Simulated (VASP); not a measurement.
# HfB2: formation energy of interstitial N, part 2 of 2

Wanted: what interstitial N costs in HfB2 and how the lattice relaxes round it. The start is a cell from a database of measured crystal structures.

VASP 6.6.1, plane waves and PAW; the level of theory is named at each step.

So far. Step 6 (Reference Hf): The run ended after 5 ionic steps, 0.039 eV below its first step, once forces and stress met EDIFFG = -0.02. Step 6 (Reference Hf): Energy at zero smearing: -125.57869 eV.

**7. Relaxing the defect (continued)**

Relaxation path:

```csv
step,energy less that of the first step (eV),largest force (eV/Å)
1,0.0000,10.9060
2,0.3176,10.6721
3,-2.1721,0.7018
4,-2.1726,0.6878
5,-2.3002,0.2818
6,-2.3225,0.2257
7,-2.3379,0.1633
8,-2.3382,0.2187
9,-2.3402,0.1410
10,-2.3405,0.0433
11,-2.3409,0.0244
```

The atoms that moved most (Å):

```csv
atom,dx,dy,dz,length
Hf1,0.000,0.000,-0.184,0.184
Hf2,0.000,0.000,0.184,0.184
B13,0.066,0.041,0.000,0.078
B34,-0.066,-0.041,0.000,0.078
B25,0.003,0.077,0.000,0.078
B22,-0.003,-0.077,0.000,0.078
B35,0.052,-0.030,0.000,0.060
B24,-0.052,0.030,0.000,0.060
```

The relaxed structure:

```
Hf B N
1.0
    -4.68108    2.70262    3.47064
     4.68108   -2.70262    3.47064
     4.68108    8.10787  -10.41191
Hf B N
12 24 1
Direct
  0.97351 0.97351 0.00000
  0.52649 0.52649 0.00000
  0.50116 0.00116 0.16744
  0.00116 0.50116 0.16744
  0.00004 0.00004 0.33433
  0.50295 0.50295 0.33433
  0.50000 0.00000 0.50000
  0.00000 0.50000 0.50000
  0.99705 0.99705 0.66567
  0.49996 0.49996 0.66567
  0.49884 0.99884 0.83256
  0.99884 0.49884 0.83256
  0.42426 0.59767 0.17398
  0.92148 0.09087 0.17078
  0.92647 0.58865 0.33837
  0.41896 0.08585 0.33494
  0.41643 0.58220 0.49954
  0.91780 0.08357 0.50046
  0.91135 0.57353 0.66163
  0.41415 0.08104 0.66506
  0.40913 0.57852 0.82922
  0.90233 0.07574 0.82602
  0.91560 0.58440 0.00000
  0.42220 0.07780 0.00000
  0.59767 0.42426 0.17398
  0.09087 0.92148 0.17078
  0.08585 0.41896 0.33494
  0.58865 0.92647 0.33837
  0.58220 0.41643 0.49954
  0.08357 0.91780 0.50046
  0.08104 0.41415 0.66506
  0.57353 0.91135 0.66163
  0.57852 0.40913 0.82922
  0.07574 0.90233 0.82602
  0.07780 0.42220 0.00000
  0.58440 0.91560 0.00000
  0.25000 0.25000 0.00000
```

This step gave:

```yaml
electronic_cycles: 74
electrons: 125
free_energy_toten: -971.5746 eV
energy_at_zero_smearing: -971.5745 eV
fermi_energy: 8.387 eV
```

Valence density in the ab plane at fractional z = 0.000, through the centre, with atoms of Hf and B and N within 0.45 Å of it. It is the smooth field of the valence electrons, not physical close to the nuclei.

Values in e/Å³, 10 rows by 16 columns, each cell a mean:
```
0.2 0.3 0.2 0.2 0.3 0.5 0.6 0.7 0.8 0.5 0.6 0.6 0.3 0.3 0.3 0.2
0.2 0.2 0.2 0.2 0.2 0.3 0.4 0.5 0.6 0.6 0.6 0.4 0.2 0.2 0.3 0.2
0.4 0.3 0.2 0.2 0.2 0.2 0.3 0.3 0.4 0.3 0.3 0.2 0.2 0.3 0.4 0.5
0.7 0.5 0.3 0.3 0.2 0.2 0.2 0.2 0.2 0.3 0.3 0.2 0.3 0.6 0.6 0.6
0.8 0.7 0.6 0.4 0.3 0.2 0.2 0.2 0.2 0.2 0.2 0.3 0.5 0.7 0.6 0.8
0.7 0.5 0.6 0.5 0.4 0.4 0.4 0.2 0.2 0.2 0.2 0.3 0.4 0.5 0.6 0.7
0.6 0.5 0.6 1.3 2.3 2.1 0.9 0.3 0.2 0.2 0.2 0.2 0.2 0.3 0.4 0.5
0.3 0.4 1.4 3.4 3.4 2.0 0.6 0.4 0.4 0.3 0.2 0.2 0.2 0.2 0.3 0.3
0.2 0.5 1.1 1.6 1.1 0.7 0.5 0.6 0.6 0.5 0.3 0.3 0.2 0.2 0.2 0.2
0.2 0.2 0.3 0.3 0.4 0.6 0.6 0.7 0.8 0.7 0.6 0.5 0.3 0.2 0.2 0.3
```
Columns run along a (6.4 Å), rows up along b (6.4 Å). Atoms in or near the plane, at fractional coordinates: Hf at (0.97, 0.97), Hf at (0.53, 0.53), B at (0.92, 0.58), B at (0.42, 0.08), B at (0.08, 0.42), B at (0.58, 0.92), N at (0.25, 0.25).

The run ended after 11 ionic steps, 2.341 eV below its first step, once the forces on the free atoms met EDIFFG = -0.03.

N is held at its start by the symmetry kept, and its nearest atoms are 6 B and 2 Hf at 1.86 to 1.92 Å.

**8. Putting the energies together**

This step: point defect, SCAN; plane waves and PAW (VASP 6.6.1).

This step runs nothing: it gathers the runs above.

Numbers from this step:

- formation energy of the neutral defect: 8.452 eV
- host formation enthalpy: -1.063 eV/atom

Formation energy:

```csv
formation energy (eV),largest move (Å)
8.452,0.1839
```

E_f is E(defect cell) less E(perfect cell), corrected for the atoms exchanged with their references.

References, in eV an atom: N -9.244 (N2 molecule), B -7.460 (crystal R-3m) and Hf -62.789 (crystal P6_3/mmc). They were run at the supercell's cutoff and functional, without U, and count each element from its own phase.

**9. Defect, other settings**

This step: SCAN; plane waves and PAW (Hf, B, N) (VASP 6.6.1).

The run is repeated with some settings moved, to see what they change.

Input file INCAR:

```
SYSTEM = Hf12B24N
PREC = Normal
ENCUT = 400
EDIFF = 1E-05
NELM = 120
ISMEAR = 1
SIGMA = 0.2
LREAL = Auto
ALGO = Normal
METAGGA = SCAN
LASPH = .TRUE.
NBANDS = 88
LORBIT = 11
LWAVE = .FALSE.
LCHARG = .FALSE.
KPAR = 4
ISYM = 0
```

Input file POSCAR:

```
Hf12B24N
1.0
   -4.6810809556      2.7026233499      3.4706352879
    4.6810809556     -2.7026233499      3.4706352879
    4.6810809558      8.1078700497    -10.4119058637
Hf B N
12 24 1
Direct
    0.9735090892      0.9735090892      0.0000000000
    0.5264909108      0.5264909108      0.0000000000
    0.5011559939      0.0011559939      0.1674373326
    0.0011559939      0.5011559939      0.1674373326
    0.0000438986      0.0000438986      0.3343298555
    0.5029456779      0.5029456779      0.3343298555
    0.5000000000      0.0000000000      0.5000000000
    0.0000000000      0.5000000000      0.5000000000
    0.9970543221      0.9970543221      0.6656701445
    0.4999561014      0.4999561014      0.6656701445
    0.4988440061      0.9988440061      0.8325626674
    0.9988440061      0.4988440061      0.8325626674
    0.4242644809      0.5976707667      0.1739784192
    0.9214807792      0.0908698334      0.1707835409
    0.9264702774      0.5886457119      0.3383719931
    0.4189566337      0.0858499192      0.3349355143
    0.4164250298      0.5821993344      0.4995414547
    0.9178006656      0.0835749702      0.5004585453
    0.9113542881      0.5735297226      0.6616280069
    0.4141500808      0.0810433663      0.6650644857
    0.4091301666      0.5785192208      0.8292164591
    0.9023292333      0.0757355191      0.8260215808
    0.9155966726      0.5844033274      0.0000000000
    0.4222007209      0.0777992791      0.0000000000
    0.5976707667      0.4242644809      0.1739784192
    0.0908698334      0.9214807792      0.1707835409
    0.0858499192      0.4189566337      0.3349355143
    0.5886457119      0.9264702774      0.3383719931
    0.5821993344      0.4164250298      0.4995414547
    0.0835749702      0.9178006656      0.5004585453
    0.0810433663      0.4141500808      0.6650644857
    0.5735297226      0.9113542881      0.6616280069
    0.5785192208      0.4091301666      0.8292164591
    0.0757355191      0.9023292333      0.8260215808
    0.0777992791      0.4222007209      0.0000000000
    0.5844033274      0.9155966726      0.0000000000
    0.2500000000      0.2500000000      0.0000000000
```

Input file KPOINTS:

```
Automatic mesh
0
Monkhorst-Pack
3 3 3
0 0 0
```

PAW data sets: Hf, B and N (PBE family, release 64).

Started as:

```bash
> mpirun -np 4 vasp_std
```

Run time: 2.7 min. Hardware: 4 MPI ranks of Intel Xeon 6975P-C (Granite Rapids), shared host; peak memory 1.6 GiB; 8.5 min of CPU time.

Settings moved on purpose: k = [3, 3, 3]. The run ended without an error; the comparison shows what it cost.

This is a single point on the relaxed geometry, 1.0 meV an atom from the last step of the relaxation.

**10. Results**

| Property | Result |
| --- | --- |
| formation energy at charge 0 | 8.452 eV |
| host formation enthalpy | -1.06 eV/atom |

**Reading.** Interstitial N costs 8.45 eV at the one site run, which need not be the lowest, with every exchanged atom at the energy of its element. N is held at its start by the symmetry kept, and its nearest atoms are 6 B and 2 Hf at 1.86 to 1.92 Å. With metallic smearing the value can move by tenths of an eV with the k mesh. The supercell of 36 atoms is small, so interactions between images remain.

[Lines on the potential files, build, host, timing and source positions are cut from VASP's logs without a mark.]

[Logs are printed without paths, hosts, clocks, repeated set-up lines and the standing remarks that a program may print on its own settings, such as how far it seeks lower states.]

[Hosts, paths, dates, database ids (printed as entryN), source tags and the programs' standing remarks are cut or masked in the printed files.]

[Runs that stopped without an error message from VASP are left out.]

[In band tables of VASP the shares of atoms and orbitals are scaled to a sum of 1 inside the atoms' spheres.]
